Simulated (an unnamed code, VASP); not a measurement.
# AlN in two plane-wave programs, part 2 of 2

Aim: how closely do two programs agree when they are given the same cell, functional and k mesh? The cell is taken from a series of runs on this material, whose earlier steps may have relaxed, scaled, displaced or heated it; both programs get it as it stands.

VASP 6.6.1 and the unnamed code.

So far: The starting structure; VASP: zone-centre phonons, PBE, pair 1.

**3. The unnamed code: zone-centre phonons, PBE, pair 1**

Level of this step: the unnamed code beside VASP: Kohn-Sham DFT, plane waves, PBE (unnamed code).

The unnamed code runs on its PAW soft_1 files.

The same cell, functional and mesh now go to the unnamed code, which takes its cutoff from its data sets.

Input file input.yaml:

```yaml
crystal:
  lattice:
    - [0.0, 2.1937878522, 2.2232708075]
    - [2.1937878522, 0.0, 2.2232708075]
    - [2.1937878522, 2.1937878522, 0.0]
  atoms:
    - { symbol: "N", position: [0.25, 0.25, 0.25] }
    - { symbol: Al, position: [0.0, 0.0, 0.0] }
kpoints:
  mp_grid: { grid: [12, 12, 12] }
hamiltonian:
  xc: pbe
  pseudopotentials: { kind: paw, paw: { folder: soft_1 } }
scf:
  occupations: { method: fixed }
output:
  eigenvalues: true
phonons:
  method: dfpt
  dielectric: true
  rigid_motions: translations
```

The run is started by

```console
$ dft run input.yaml --threads 4 --pin off --max-ram 10240MiB --backend cpu --events-out ev --progress --plain --runs-dir out
```

Numbers of over 12 decimals in the logs are rounded to 6 here.

The program printed:

```text
Engine: dft, aarch64-unknown-linux-gnu
Pseudopotentials: kind: paw
Pseudopotential: N, paw, valence charge 5, recommended cutoff 420 eV (normal), soft_1/N.paw
Pseudopotential: Al, paw, valence charge 3, recommended cutoff 420 eV (normal), soft_1/Al.paw
Functional definition: PBE
  parameter kappa = 0.804
  parameter beta = 0.066725
  exchange = pbe_x(kappa = kappa, mu = beta*pi^2/3)
  correlation = pbe_c(beta = beta)
Crystal: 2 atoms, lattice volume = 21.400 Å³
Basis set: ecut = 420 eV, 411 PW (Γ), exchange–correlation on 48×48×48 points (8 copies of the dense FFT grid, shifted against one another)
Bands: 8, of which v1, the nominal top of the filled ones, is band 4 counted from 1 (3 counted from 0)
Symmetry: 8 space group operations
k-points: 868 of 1728 (irreducible under 1 space group operation, time reversal used)
Non-local potential: N, projectors of the file, l = 0: 2, l = 1: 2, l = 2: 1
Non-local potential: Al, projectors of the file, l = 0: 2, l = 1: 2, l = 2: 1
PAW form: soft (Blöchl's): semilocal exchange-correlation on the pseudo side does not see the compensation charge
PAW one-centre angular grid: N, 110 points (default); XC on 64 Gauss nodes
PAW one-centre angular grid: Al, 110 points (default); XC on 64 Gauss nodes
Initial density: superposition of atomic densities (chi_scale 0.1, normalization cell, long waves kept (reshape's long-wave potential 0.00 eV rms))
Initial wavefunctions: pseudopotential atomic-orbital guess
Functional: x = pbe(κ = 0.804, μ = 0.219515), c = pbe(β = 0.066725)
SCF iter   1: F=—  HF=-925.606573 eV  |F-HF|=—  |Δ(HF+E_count)|=         —  Δρ=1.35e-1  dr2=4.81e0  ethr=3.10e-3  ⟨swp⟩=4.0  Hψ=44909  notcnv=0  defer=118
preconditioner: auto → none  [insulator: Δε(μ)=5.185 eV  Ē_g=16.279 eV  n_scr=0 (ndim 8)  ℏωp=22.7 eV  f_vac=0.000  ε∞_Penn≈2.9]
SCF iter   2: F=—  HF=-924.443574 eV  |F-HF|=—  |Δ(HF+E_count)|=    1.16e0  Δρ=7.80e-2  dr2=8.00e-1  ethr=3.10e-3  ⟨swp⟩=2.8  Hψ=21725  notcnv=0  defer=1343
SCF iter   3: F=—  HF=-924.222101 eV  |F-HF|=—  |Δ(HF+E_count)|=   2.21e-1  Δρ=2.31e-2  dr2=5.83e-2  ethr=3.10e-3  ⟨swp⟩=2.4  Hψ=15364  notcnv=0  defer=1441
SCF iter   4: F=—  HF=-924.215617 eV  |F-HF|=—  |Δ(HF+E_count)|=   6.48e-3  Δρ=1.40e-3  dr2=1.99e-4  ethr=7.29e-4  ⟨swp⟩=2.0  Hψ=10042  notcnv=0  defer=1734
SCF iter   5: F=—  HF=-924.215552 eV  |F-HF|=—  |Δ(HF+E_count)|=   6.53e-5  Δρ=4.10e-4  dr2=9.19e-6  ethr=2.49e-6  ⟨swp⟩=2.8  Hψ=11453  notcnv=0  defer=1734
SCF iter   6: F=—  HF=-924.215554 eV  |F-HF|=—  |Δ(HF+E_count)|=   2.06e-6  Δρ=2.58e-5  dr2=8.19e-8  ethr=1.15e-7  ⟨swp⟩=2.0  Hψ=9738  notcnv=0  defer=78
SCF iter   7: F=—  HF=-924.215554 eV  |F-HF|=—  |Δ(HF+E_count)|=   5.20e-7  Δρ=3.75e-6  dr2=1.60e-9  ethr=1.02e-9  ⟨swp⟩=2.9  Hψ=11567  notcnv=0  defer=26
SCF iter   8: F=-924.215554 eV  HF=-924.215554 eV  |F-HF|=2.73e-12  |Δ(HF+E_count)|=   3.31e-9  Δρ=2.12e-7  dr2=4.99e-12  ethr=1.25e-12  ⟨swp⟩=6.8  Hψ=38035  notcnv=0
SCF 1 converged in 8 iterations: F = -924.215554 eV  dr2 = 4.99e-12
  greatest PAW one-centre occupation: 0.788 electrons in one spin orbital (limit 2), on the N atom at site 0 (counted from 0), in its partial waves of l = 0
NSCF: frozen V_eff on 3 k-points
DFPT response loops at Γ: preconditioner auto → none (the input reference at scf.mixing.eps_inf says where Resta's filter doesn't serve); β = 0.50; Broyden in place of MSR1
SCF converged after 8 iterations
Free energy (F): -924.215554 eV
Harris-Foulkes:  -924.215554 eV  (|F-HF|=2.73e-12)
Internal energy: -924.215554 eV  (E = F + TS)
E sigma→0 (E₀):  -924.215554 eV
Fermi energy:    6.706260 eV
--- Per-component energies (eV) ---
  E_band       = 13.513928
  E_kinetic    = 155.578042
  E_local      = -211.626356  (includes V_loc(G=0)·N_el)
  E_nonlocal   = 44.445461
  E_hartree    = 77.811019
  E_xc         = -98.723144
  E_vxc        = -106.559136  (∫ρ·V_xc dr)
  E_paw        = -597.726046  (= ΣΔE_a)
  E_vpaw       = -23.946964  (= ΣTr[D̂ρ^β])
  E_aug_tail   = 0.000869  (compensation charges beyond the density's cutoff)
  E_ewald      = -293.975399
  E_smearing   = -0.000000  (= −TS)
  E_closure    = 0.000000  (closes the sum)
  Σ components = -924.215554   (vs F -924.215554, Δ=0.00e0)
--- Band table (eV; the first three rows and the last of 868) ---
  k-point 0: bands = ["-8.1238", "6.6496", "6.7063", "6.7063", "10.6395", "18.9991", "18.9991", "19.0133"]
  k-point 1: bands = ["-8.0253", "6.0961", "6.6308", "6.6731", "11.1327", "18.7211", "19.1017", "19.1037"]
  k-point 2: bands = ["-7.7401", "4.8495", "6.5281", "6.5856", "12.0736", "18.0879", "19.1303", "19.2092"]
  k-point 867: bands = ["-6.1604", "0.9572", "6.1581", "6.2682", "13.8213", "16.3692", "17.5537", "17.7843"]
--- Phonons (Γ-DFPT): 4 representative perturbations + reference, on 868 of 1728 k-points (Σ response iterations 12) ---
  k mesh reduced under 1 symmetry operation, with k and −k counted as one. Each operation leaves every solved perturbation unchanged. A smaller set is not considered because the run solves the response to a homogeneous field
  ASR residual: 7.118e-5 → 0.000e0 eV/Å²; symmetrization residual: 9.239e-7 eV/Å²
  ASR residual per site (eV/Å²): 7.12e-5 3.91e-5
  Γ frequencies (cm⁻¹): 0.00 0.00 0.00 630.33 630.33 636.13
  ε∞ (high-frequency dielectric tensor):
        4.633275     0.000000     0.000000
        0.000000     4.633275     0.000000
        0.000000     0.000000     4.625878
  ε⁰ (static dielectric tensor: ions relaxed, cell fixed):
        8.700904    -0.000000     0.000000
       -0.000000     8.700904     0.000000
        0.000000     0.000000     8.651481
  ε⁰ − ε∞ (ionic part):
        4.067629    -0.000000     0.000000
       -0.000000     4.067629     0.000000
        0.000000     0.000000     4.025602
  softest optical mode at Γ: 630.33 cm⁻¹; the repairs (sum rule, projections) moved no ω² at Γ by more than (1.22 cm⁻¹)²
  Born effective charges Z* (e; rows j = field, columns β = displacement):
    site 0:
        -2.54570   -0.00000   -0.00000
         0.00000   -2.54570   -0.00000
         0.00000   -0.00000   -2.55583
    site 1:
         2.54570    0.00000    0.00000
        -0.00000    2.54570    0.00000
         0.00000    0.00000    2.55583
  Z* charge neutrality: 1.269e-5 e pre-enforcement
  k-mesh period / interband length: 37.2 Å / 1.81 Å = 20.56 at k = (0.0000, 0.0000, 0.0000), direct gap 3.933 eV — 14 or more, which is no proof of convergence
  optical modes at Γ without the LO–TO term, one row a degenerate level:
      ω (cm⁻¹)  modes    IR ((D/Å)²/amu)
        630.33      2            32.4307
        636.13      1            16.3447
  optical modes at Γ + LO–TO along q̂ = [1.0000, 0.0000, 0.0000]:
      ω (cm⁻¹)  modes    IR ((D/Å)²/amu)
        630.33      1            16.2153
        636.13      1            16.3447
        863.78      1            16.2153
  optical modes at Γ + LO–TO along q̂ = [0.0000, 1.0000, 0.0000]:
      ω (cm⁻¹)  modes    IR ((D/Å)²/amu)
        630.33      1            16.2153
        636.13      1            16.3447
        863.78      1            16.2153
  optical modes at Γ + LO–TO along q̂ = [0.0000, 0.0000, 1.0000]:
      ω (cm⁻¹)  modes    IR ((D/Å)²/amu)
        630.33      2            32.4307
        869.95      1            16.3447
```

The job ended after 18 s (4 threads of Arm Neoverse V2, shared host; peak memory 0.74 GiB).

**4. Side by side**

Known differences besides the potentials themselves: fixed occupations in the unnamed code, narrow Gaussian smearing in VASP; the cutoff is 420 eV in the unnamed code and 600 eV in VASP. Total energies have different zeros and are not compared.

The two programs side by side:

```csv
quantity,unnamed code,VASP,difference
ε∞ xx,4.63,4.63,+0.07 %
ε∞ yy,4.63,4.63,+0.07 %
ε∞ zz,4.63,4.62,+0.07 %
Born charge of N1 (mean of the diagonal) (e),-2.55,-2.54,-0.01
Born charge of Al2 (mean of the diagonal) (e),2.55,2.54,+0.01
optical mode 1 to 2 (cm⁻¹),630.3,631.2,-0.14 %
optical mode 3 (cm⁻¹),636.1,636.9,-0.12 %
```

Modes are paired by rising frequency, not by their patterns, so a pair may set unlike modes beside each other; they are those without the splitting of longitudinal modes.

**5. VASP: zone-centre phonons, PBE, pair 2**

Second derivatives magnify differences that forces hide, and they need a tight electronic threshold. The cell compared in this pair holds 21.47 Å³, against 21.40 Å³ for the pair before.

Input file INCAR:

```
SYSTEM = AlN
PREC = Accurate
ENCUT = 600
EDIFF = 1E-08
NELM = 120
ISMEAR = 0
SIGMA = 0.01
LREAL = .FALSE.
ALGO = Normal
GGA = PE
NBANDS = 10
LORBIT = 11
LWAVE = .FALSE.
LCHARG = .FALSE.
ISIF = 2
IBRION = 8
LEPSILON = .TRUE.
LASPH = .TRUE.
GGA_COMPAT = .FALSE.
EFERMI = MIDGAP
KPAR = 2
```

Input file POSCAR:

```
AlN
1.0
    0.0000000000      2.1865966500      2.2452833898
    2.1865966500      0.0000000000      2.2452833898
    2.1865966500      2.1865966500      0.0000000000
N Al
1 1
Direct
    0.2500000000      0.2500000000      0.2500000000
    0.0000000000      0.0000000000      0.0000000000
```

Input file KPOINTS:

```
Automatic mesh
0
Gamma
12 12 12
0 0 0
```

Potentials, in the order of the species: N and Al (PBE family, release 64).

The run is started by

```console
$ mpirun -np 2 vasp_std
```

The program printed:

```text
[... set-up lines as in an earlier step ...]
 entering main loop
       N       E                     dE             d eps       ncg     rms          rms(c)
DAV:   1     0.144825287982E+02    0.14483E+02   -0.42333E+03  3308   0.752E+02
DAV:   2    -0.160221775302E+02   -0.30505E+02   -0.29142E+02  3880   0.158E+02
DAV:   3    -0.171618766026E+02   -0.11397E+01   -0.11382E+01  3874   0.308E+01
DAV:   4    -0.171681648049E+02   -0.62882E-02   -0.62878E-02  3694   0.234E+00
[...]
DAV:  12    -0.148438892892E+02   -0.54672E-07   -0.90902E-07  3592   0.838E-03    0.159E-03
DAV:  13    -0.148438892902E+02   -0.10724E-08   -0.16644E-07  3732   0.244E-03    0.977E-04
DAV:  14    -0.148438892992E+02   -0.89902E-08   -0.15695E-08  2058   0.958E-04
   1 F= -.14843889E+02 E0= -.14843889E+02  d E =0.000000E+00
 Linear response reoptimize wavefunctions to high precision
DAV:   1    -0.148438893006E+02   -0.13663E-08   -0.26512E-09  3518   0.386E-04
DAV:   2    -0.148438893006E+02    0.25580E-11   -0.17953E-11  1802   0.437E-05
 Linear response G [H, r] |phi>, progress :
  Direction:   1
[...]
first order change of Fermi-energy  -0.17209E-05
 force on displaced ion       2 direction 1 : -13.273  -0.000   0.000
 Born effective charge ion    2 direction 1 :   2.533   0.000   0.000
 Linear response progress:
  Degree of freedom:   4/  4
       N       E                     dE             d eps       ncg     rms          rms(c)
RMM:   1    -0.588474720870E-02   -0.58847E-02   -0.28792E-03 13343   0.719E-01
RMM:   2    -0.533771316781E-02    0.54703E-03   -0.30250E-04  8688   0.156E-01    0.829E-02
RMM:   3    -0.525051058478E-02    0.87203E-04   -0.55481E-05  9004   0.534E-02    0.460E-02
RMM:   4    -0.526311177649E-02   -0.12601E-04   -0.50368E-05  8840   0.529E-02    0.828E-03
RMM:   5    -0.526085437983E-02    0.22574E-05   -0.19897E-06  9037   0.128E-02    0.949E-04
RMM:   6    -0.525916603563E-02    0.16883E-05   -0.35724E-08  9317   0.160E-03    0.453E-04
RMM:   7    -0.525754937343E-02    0.16167E-05   -0.97630E-09  9196   0.788E-04    0.513E-05
RMM:   8    -0.525755531904E-02   -0.59456E-08   -0.60495E-11  9433   0.832E-05    0.272E-05
 first order change of Fermi-energy   0.63349E-04
 force on displaced ion       2 direction 3 :   0.000   0.000 -13.753
 Born effective charge ion    2 direction 3 :   0.000   0.000   2.553
 Born effective charges drift removed
 Linear response finished
```

Hardware: 2 MPI ranks of Intel Xeon Platinum 8375C at 2.90GHz (Ice Lake), shared host.

OUTCAR, selected parts (step 5):

```text
  Total       -0.0403353     -0.0403353     -0.5559457      0.0000000      0.0000000      0.0000000
  in kB       -3.0099379     -3.0099379    -41.4862762      0.0000000      0.0000000      0.0000000
  external PRESSURE =     -15.8353840 kB  Pullay stress =       0.0000000 kB

 POSITION                                       TOTAL-FORCE (eV/Angst)
 -----------------------------------------------------------------------------------
      1.09330      1.09330      1.12264        -0.000000      0.000000      0.000000
      0.00000      0.00000      0.00000         0.000000     -0.000000     -0.000000
 -----------------------------------------------------------------------------------
    total drift:                                0.000000      0.000000      0.000000

 MACROSCOPIC STATIC DIELECTRIC TENSOR (including local field effects in DFT)
 ------------------------------------------------------
           4.641511     0.000000     0.000000
           0.000000     4.641511    -0.000000
           0.000000     0.000000     4.629414
 ------------------------------------------------------

 MACROSCOPIC STATIC DIELECTRIC TENSOR IONIC CONTRIBUTION
 ------------------------------------------------------
           4.074070     0.000000    -0.000000
           0.000000     4.074070     0.000000
          -0.000000     0.000000     3.994497
 ------------------------------------------------------

[... 1 part as in an earlier step ...]

[... 1 further part left out ...]
```

**6. The unnamed code: zone-centre phonons, PBE, pair 2**

The same cell, functional and mesh now go to the unnamed code, which takes its cutoff from its data sets.

The cell is taken from a series of runs on this material, whose earlier steps may have relaxed, scaled, displaced or heated it; both programs get it as it stands.

input.yaml, the sections that differ from step 3:

```yaml
crystal:
  lattice:
    - [0.0, 2.18659665, 2.2452833898]
    - [2.18659665, 0.0, 2.2452833898]
    - [2.18659665, 2.18659665, 0.0]
  atoms:
    - { symbol: "N", position: [0.25, 0.25, 0.25] }
    - { symbol: Al, position: [0.0, 0.0, 0.0] }
# kpoints, hamiltonian, scf, output, phonons: as in step 3
```

The run is started by

```console
$ dft run input.yaml --threads 4 --pin off --max-ram 10240MiB --backend cpu --events-out ev --progress --plain --runs-dir out
```

The program printed:

```text
[...]
Crystal: 2 atoms, lattice volume = 21.470 Å³
Basis set: ecut = 420 eV, 411 PW (Γ), exchange–correlation on 48×48×48 points (8 copies of the dense FFT grid, shifted against one another)
Bands: 8, of which v1, the nominal top of the filled ones, is band 4 counted from 1 (3 counted from 0)
Symmetry: 8 space group operations
k-points: 868 of 1728 (irreducible under 1 space group operation, time reversal used)
[...]
optical modes at Γ + LO–TO along q̂ = [1.0000, 0.0000, 0.0000]:
      ω (cm⁻¹)  modes    IR ((D/Å)²/amu)
[...]
optical modes at Γ + LO–TO along q̂ = [0.0000, 1.0000, 0.0000]:
      ω (cm⁻¹)  modes    IR ((D/Å)²/amu)
[...]
636.17      1            16.4588
        858.38      1            16.1892
  optical modes at Γ + LO–TO along q̂ = [0.0000, 0.0000, 1.0000]:
      ω (cm⁻¹)  modes    IR ((D/Å)²/amu)
        624.95      2            32.3785
        870.42      1            16.4588
[key lines of the parts left out:]
SCF converged after 8 iterations
Free energy (F): -924.211821 eV
Fermi energy:    6.696972 eV
```

Run time: 18 s. Hardware: 4 threads of Arm Neoverse V2, shared host; peak memory 0.74 GiB.

**7. Side by side**

Compared:

```csv
quantity,unnamed code,VASP,difference
ε∞ xx,4.64,4.64,+0.06 %
ε∞ yy,4.64,4.64,+0.06 %
ε∞ zz,4.63,4.63,+0.08 %
Born charge of N1 (mean of the diagonal) (e),-2.55,-2.54,-0.01
Born charge of Al2 (mean of the diagonal) (e),2.55,2.54,+0.01
optical mode 1 to 2 (cm⁻¹),625.0,625.8,-0.13 %
optical mode 3 (cm⁻¹),636.2,637.0,-0.12 %
```

Modes are paired by rising frequency, not by their patterns, so a pair may set unlike modes beside each other; they are those without the splitting of longitudinal modes.

**8. Outcome**

```
r.m.s. difference of the optical zone-centre modes, each program's sorted by frequency (zone-centre phonons, PBE, pair 1) : 0.83 cm⁻¹
r.m.s. difference of the optical zone-centre modes, each program's sorted by frequency (zone-centre phonons, PBE, pair 2) : 0.81 cm⁻¹
```

The r.m.s. difference of the optical zone-centre modes, each program's sorted by frequency is 0.83 cm⁻¹ (zone-centre phonons, PBE, pair 1). How closely two codes agree says nothing of how well the functional describes the real material.

[Lines on the potential files, build, host, timing and source positions are cut from VASP's logs without a mark.]

[Logs are printed without paths, hosts, clocks, repeated set-up lines and the standing remarks that a program may print on its own settings, such as how far it seeks lower states.]

[Hosts, paths, dates, database ids (printed as entryN), source tags and the programs' standing remarks are cut or masked in the printed files.]

[VASP runs that did not converge can be left out without a line of their own.]
